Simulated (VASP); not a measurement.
# MnIr (P4/mmm) in VASP: single point with PBEsol

Aim: the single point of MnIr with PBEsol.

Program: VASP 6.6.1. These are calculated values, not measurements. Logs are shortened: lines on timing, memory, paths and dates and some standing lists are left out, and cuts for length are marked.

### 1 The cell of the first run

Symmetry: P4/mmm, No. 123, tetragonal system. The conventional cell has a = 2.726 Å, b = 2.726 Å, c = 3.643 Å, α = 90.00°, β = 90.00°, γ = 90.00°. Within 3.5 Å of Mn (site symmetry 4/mmm) lie 8 Ir at 2.65 Å and 4 Mn at 2.73 Å. Within 3.5 Å of Ir (site symmetry 4/mmm) lie 8 Mn at 2.65 Å and 4 Ir at 2.73 Å.

### 2 Single point, PBEsol, collinear spin, antiferromagnetic start

INCAR reads:

```
SYSTEM = MnIr
ALGO     = Normal         ! electronic algorithm
EDIFF    = 1E-7           ! SCF threshold, eV
ENCUT    = 520            ! plane-wave cutoff, eV
GGA      = PS             ! functional
ISIF     = 2              ! what is computed and relaxed
ISMEAR   = -1             ! smearing method
ISPIN    = 2              ! spin polarisation
LASPH    = .TRUE.         ! aspherical terms in the spheres
LCHARG   = .FALSE.        ! write CHGCAR
LMAXMIX  = 4              ! l up to which the mixer works
LORBIT   = 11             ! projections on sites
LREAL    = .FALSE.        ! projectors in reciprocal space
LWAVE    = .FALSE.        ! write WAVECAR
MAGMOM   = 4.5 -4.5 -1 1  ! initial moments
NBANDS   = 34             ! bands
NELM     = 150            ! most SCF steps
PREC     = Accurate       ! precision mode
SIGMA    = 0.1            ! smearing width, eV
```

KPOINTS reads:

```
k-points
0
G
  6 11 8
  0 0 0
```

POSCAR reads:

```
MnIr
1.0
    5.4517932800      0.0000000000      0.0000000000
    0.0000000000      2.7258966400      0.0000000000
    0.0000000000      0.0000000000      3.6430000000
Mn Ir
2 2
Direct
    0.2500000000      0.5000000000      0.5000000000
    0.7500000000      0.5000000000      0.5000000000
    0.0000000000      0.0000000000      0.0000000000
    0.5000000000      0.0000000000      0.0000000000
```

Potentials or basis: VASP PAW PBE potentials, release 64 (Mn_pv, Ir).

On the command line:

```console
$ cat potpaw_PBE.64/Mn_pv/POTCAR potpaw_PBE.64/Ir/POTCAR > POTCAR
$ mpirun -np 1 vasp_std > vasp.out
```

OUTCAR:

```text
SYSTEM = MnIr
   EDIFF = 1E-7
   ENCUT = 520
   GGA = PS
   ISIF = 2
   ISMEAR = -1
   ISPIN = 2
   LASPH = .TRUE.
   LORBIT = 11
   LREAL = .FALSE.
   NELM = 150
   PREC = Accurate

 ion  position               nearest neighbor table
   1  0.250  0.500  0.500-   3 2.65   4 2.65   3 2.65   4 2.65   3 2.65   4 2.65   3 2.65   4 2.65
                             2 2.73   2 2.73
   2  0.750  0.500  0.500-   3 2.65   4 2.65   3 2.65   4 2.65   3 2.65   4 2.65   3 2.65   4 2.65
                             1 2.73   1 2.73
   3  0.000  0.000  0.000-   1 2.65   2 2.65   1 2.65   2 2.65   1 2.65   2 2.65   1 2.65   2 2.65
                             4 2.73   4 2.73
   4  0.500  0.000  0.000-   1 2.65   2 2.65   1 2.65   2 2.65   1 2.65   2 2.65   1 2.65   2 2.65
                             3 2.73   3 2.73

  LATTYP: Found a simple orthorhombic cell.
 ALAT       =     2.7258966400
 B/A-ratio  =     1.3364409885
 C/A-ratio  =     2.0000000000

  Lattice vectors:

 A1 = (   0.0000000000,   2.7258966400,   0.0000000000)
 A2 = (   0.0000000000,   0.0000000000,   3.6430000000)
 A3 = (   5.4517932800,   0.0000000000,   0.0000000000)

Analysis of symmetry for initial positions (statically):
=====================================================================
 Subroutine PRICEL returns following result:

  LATTYP: Found a simple tetragonal cell.
 ALAT       =     2.7258966400
 C/A-ratio  =     1.3364409885
[... 12 lines left out ...]
 Subroutine GETGRP returns: Found  8 space group operations
 (whereof  8 operations were pure point group operations)
 out of a pool of  8 trial point group operations.

The static configuration has the point symmetry D_2h.

Analysis of symmetry for dynamics (positions and initial velocities):
=====================================================================
 Subroutine PRICEL returns following result:

  LATTYP: Found a simple tetragonal cell.
 ALAT       =     2.7258966400
 C/A-ratio  =     1.3364409885
[... 12 lines left out ...]
 Subroutine GETGRP returns: Found  8 space group operations
 (whereof  8 operations were pure point group operations)
 out of a pool of  8 trial point group operations.

The dynamic configuration has the point symmetry D_2h.

Analysis of structural, dynamic, and magnetic symmetry:
=====================================================================
 Subroutine PRICEL returns following result:

  LATTYP: Found a simple tetragonal cell.
 ALAT       =     2.7258966400
 C/A-ratio  =     1.3364409885
[... 12 lines left out ...]
 Subroutine GETGRP returns: Found  4 space group operations
 (whereof  4 operations were pure point group operations)
 out of a pool of  8 trial point group operations.

The overall configuration has the point symmetry C_2v.

 Subroutine INISYM returns: Found  4 space group operations
 (whereof  4 operations are pure point group operations),
 and found     2 'primitive' translations

----------------------------------------------------------------------------------------

                                     Primitive cell

  volume of cell :      27.0694

  direct lattice vectors                    reciprocal lattice vectors
     2.725896640  0.000000000  0.000000000     0.366851767  0.000000000  0.000000000
     0.000000000  2.725896640  0.000000000     0.000000000  0.366851767  0.000000000
     0.000000000  0.000000000  3.643000000     0.000000000  0.000000000  0.274499039

  length of vectors
     2.725896640  2.725896640  3.643000000     0.366851767  0.366851767  0.274499039

  position of ions in fractional coordinates (direct lattice)
     0.500000000  0.500000000  0.500000000
     0.000000000  0.000000000  0.000000000

  ion indices of the primitive-cell ions
   primitive index   ion index
                 1           1
                 2           3

----------------------------------------------------------------------------------------

 KPOINTS: k-points

Automatic generation of k-mesh.
 Grid dimensions read from file:
 generate k-points for:    6   11    8

 Generating k-lattice:

  Cartesian coordinates                     Fractional coordinates (reciprocal lattice)
     0.030570981  0.000000000  0.000000000     0.166666667  0.000000000  0.000000000
     0.000000000  0.033350161  0.000000000     0.000000000  0.090909091  0.000000000
     0.000000000  0.000000000  0.034312380     0.000000000  0.000000000  0.125000000

  Length of vectors
     0.030570981  0.033350161  0.034312380

  Shift w.r.t. Gamma in fractional coordinates (k-lattice)
     0.000000000  0.000000000  0.000000000

 Subroutine IBZKPT returns following result:
 ===========================================

 Found    120 irreducible k-points:

 Following reciprocal coordinates:
            Coordinates               Weight
  0.000000  0.000000  0.000000      1.000000
  0.166667  0.000000  0.000000      2.000000
  0.333333  0.000000  0.000000      2.000000
  0.500000  0.000000  0.000000      1.000000
  0.000000  0.090909  0.000000      2.000000
  0.166667  0.090909  0.000000      4.000000
[... 16 lines left out ...]
  0.333333  0.454545  0.000000      4.000000
  0.500000  0.454545  0.000000      2.000000
 [... further k-points ...]
   k-points           NKPTS =    120   k-points in BZ     NKDIM =    120   number of bands    NBANDS=     34
   number of dos      NEDOS =    301   number of ions     NIONS =      4
   total plane-waves  NPLWV =  23520
   dimension x,y,z NGX =    42 NGY =   20 NGZ =   28
   dimension x,y,z NGXF=    84 NGYF=   40 NGZF=   56
   ions per type =               2   2
   NGX,Y,Z   is equivalent  to a cutoff of  12.81, 12.20, 12.78 a.u.
   NGXF,Y,Z  is equivalent  to a cutoff of  25.61, 24.40, 25.56 a.u.
 SYSTEM =  MnIr
   PREC   = accura    normal or accurate (medium, high low for compatibility)
   ISTART =      0    job   : 0-new  1-cont  2-samecut
   ICHARG =      2    charge: 1-file 2-atom 10-const
   ISPIN  =      2    spin polarized calculation?
   LNONCOLLINEAR =      F non collinear calculations
   LSORBIT =      F    spin-orbit coupling
   LASPH  =      T    aspherical Exc in radial PAW
   ENCUT  =  520.0 eV  38.22 Ry    6.18 a.u.  10.14  5.07  6.77*2*pi/ulx,y,z
   NELM   =    150;   NELMIN=  2; NELMDL= -5     # of ELM steps
   EDIFF  = 0.1E-06   stopping-criterion for ELM
   LREAL  =      F    real-space projection
   EDIFFG = 0.1E-05   stopping-criterion for IOM
   NSW    =      0    number of steps for IOM
   IBRION =     -1    ionic relax: 0-MD 1-quasi-New 2-CG
   NFREE  =      0    steps in history (QN), initial steepest desc. (CG)
   ISIF   =      2    stress and relaxation
   ISYM   =      2    0-nonsym 1-usesym 2-fastsym
   POTIM  = 0.5000    time-step for ionic-motion
   TEBEG  =    0.0;   TEEND  =   0.0 temperature during run
   PSTRESS=    0.0 pullay stress
   NELECT =      44.0000    total number of electrons
   NUPDOWN=      -1.0000    fix difference up-down
   EMIN   =  10.00;   EMAX   =-10.00  energy-range for DOS
   EFERMI =   0.00;   METHOD = LEGACY
   ISMEAR =    -1;   SIGMA  =   0.10  broadening in eV -4-tet -1-fermi 0-gaus
   EFERMI_NEDOS =   21; number of points for ismear=-14 and -15
   IALGO  =     38    algorithm
   IMIX   =      4    mixing-type and parameters
     AMIX     =   0.40;   BMIX     =  1.00
     AMIX_MAG =   1.60;   BMIX_MAG =  1.00
  volume/ion in A,a.u.               =      13.53        91.34
  Fermi-wavevector in a.u.,A,eV,Ry     =   1.527764  2.887056 31.756873  2.334064
  Thomas-Fermi vector in A             =   2.635616
   LORBIT       =     11    0 simple, 1 ext, 2 COOP (PROOUT), +10 PAW based schemes
   GGA     = PS    functional components
   LHFCALC =     F    Hartree Fock is set to
   AEXX    =    0.0000 exact exchange contribution
   IVDW    =     0    specifies the selected vdW correction
   LEPSILON=     F    determine dielectric tensor
   LRPA    =     F    only Hartree local field effects (RPA)
 spin polarized calculation
  energy-cutoff  :      520.00
  volume of cell :       54.14
 maximum number of plane-waves:      1480
 NGX is ok and might be reduce to    42
   NGX = 21   NGY = 11   NGZ = 13

 number of electron      43.9999977 magnetization       0.0000000

 number of electron      43.9999977 magnetization      -0.0000000

 Free energy of the ion-electron system (eV)
  ---------------------------------------------------
  ext. energy  EPLUGINS =         0.00000000
  ---------------------------------------------------
  free energy    TOTEN  =       -39.64062225 eV

  energy without entropy =      -39.47907446  energy(sigma->0) =      -39.55984835

 E-fermi :   9.0523     XC(G=0): -13.5973

 val. band max:        9.0466596348   @ k =   0.5000   0.2727   0.3750
 cond. band min:       9.0529705926   @ k =   0.1667   0.1818   0.0000
 fundamental gap:      0.0063109578
 Fermi energy:         9.0522528706

 spin component 1

 k-point     1 :       0.0000    0.0000    0.0000
  band No.  band energies     occupation
      1     -40.1601      1.00000
      2     -40.1487      1.00000
      3     -40.0252      1.00000
      4     -37.4272      1.00000
      5     -37.3795      1.00000
      6     -37.2364      1.00000
[... 877 lines left out ...]
     33      21.6295      0.00000
     34      21.6361      0.00000

 [... further k-points ...]

 spin component 2

 k-point     1 :       0.0000    0.0000    0.0000
  band No.  band energies     occupation
      1     -40.1601      1.00000
      2     -40.1487      1.00000
      3     -40.0252      1.00000
      4     -37.4272      1.00000
      5     -37.3795      1.00000
      6     -37.2364      1.00000
[... 877 lines left out ...]
     33      21.6296      0.00000
     34      21.6361      0.00000

 [... further k-points ...]

------------------------ aborting loop because EDIFF is reached ----------------------------------------

  FORCE on cell =-STRESS in cart. coord.  units (eV):
  Direction    XX          YY          ZZ          XY          YZ          ZX
  --------------------------------------------------------------------------------------
  -------------------------------------------------------------------------------------
  Total       -3.9544257     -3.1689814     -4.2984922      0.0000000      0.0000000      0.0000000
  in kB     -117.0269984    -93.7826148   -127.2092789      0.0000000      0.0000000      0.0000000
  external PRESSURE =    -112.6729641 kB  Pullay stress =       0.0000000 kB

 VOLUME and BASIS-vectors are now :
 -----------------------------------------------------------------------------
  energy-cutoff  :      520.00
  volume of cell :       54.14
      direct lattice vectors                 reciprocal lattice vectors
     5.451793280  0.000000000  0.000000000     0.183425884  0.000000000  0.000000000
     0.000000000  2.725896640  0.000000000     0.000000000  0.366851767  0.000000000
     0.000000000  0.000000000  3.643000000     0.000000000  0.000000000  0.274499039

 POSITION                                       TOTAL-FORCE (eV/Angst)
 -----------------------------------------------------------------------------------
      1.36295      1.36295      1.82150         0.000002      0.000000      0.000000
      4.08884      1.36295      1.82150         0.000002      0.000000      0.000000
      0.00000      0.00000      0.00000        -0.000002     -0.000000      0.000000
      2.72590      0.00000      0.00000        -0.000002     -0.000000     -0.000000
 -----------------------------------------------------------------------------------
    total drift:                                0.000015      0.000000     -0.000000

  FREE ENERGIE OF THE ION-ELECTRON SYSTEM (eV)
  ---------------------------------------------------
  free  energy   TOTEN  =       -39.6406222489 eV

  energy  without entropy=      -39.4790744596  energy(sigma->0) =      -39.55984835

 total charge

# of ion       s       p       d       tot
------------------------------------------
    1        0.347   6.326   5.013  11.686
    2        0.347   6.326   5.013  11.686
    3        0.711   0.688   6.968   8.366
    4        0.711   0.688   6.968   8.366
--------------------------------------------------
tot          2.115  14.028  23.962  40.104

 magnetization (x)

# of ion       s       p       d       tot
------------------------------------------
    1        0.016   0.016   2.565   2.598
    2       -0.016  -0.016  -2.565  -2.598
    3       -0.000  -0.000  -0.000  -0.000
    4        0.000   0.000   0.000   0.000
--------------------------------------------------
tot          0.000   0.000   0.000   0.000
```

It took 2.9 min on 1 thread of Intel Xeon 6975P-C (Granite Rapids), shared host; peak memory 0.41 GiB.

Results:

* Free energy: -39.6406 eV
* Pressure: -11.3 GPa
* Band gap on the k mesh: zero (filled and empty bands overlap)
* Net moment: 0.00 μB per cell
* Site moments: Mn +2.60, -2.60; Ir -0.00, +0.00 μB
* Valence electrons inside the program's atomic spheres: Mn 11.69; Ir 8.37

Caveat: the cell stands under tension; the antiferromagnetic order is the one typed at the start, and another may lie lower; the PAW data sets were made with another functional, which shifts forces and pressure a little; spin-orbit coupling is left out, which moves the levels of the heavy elements.
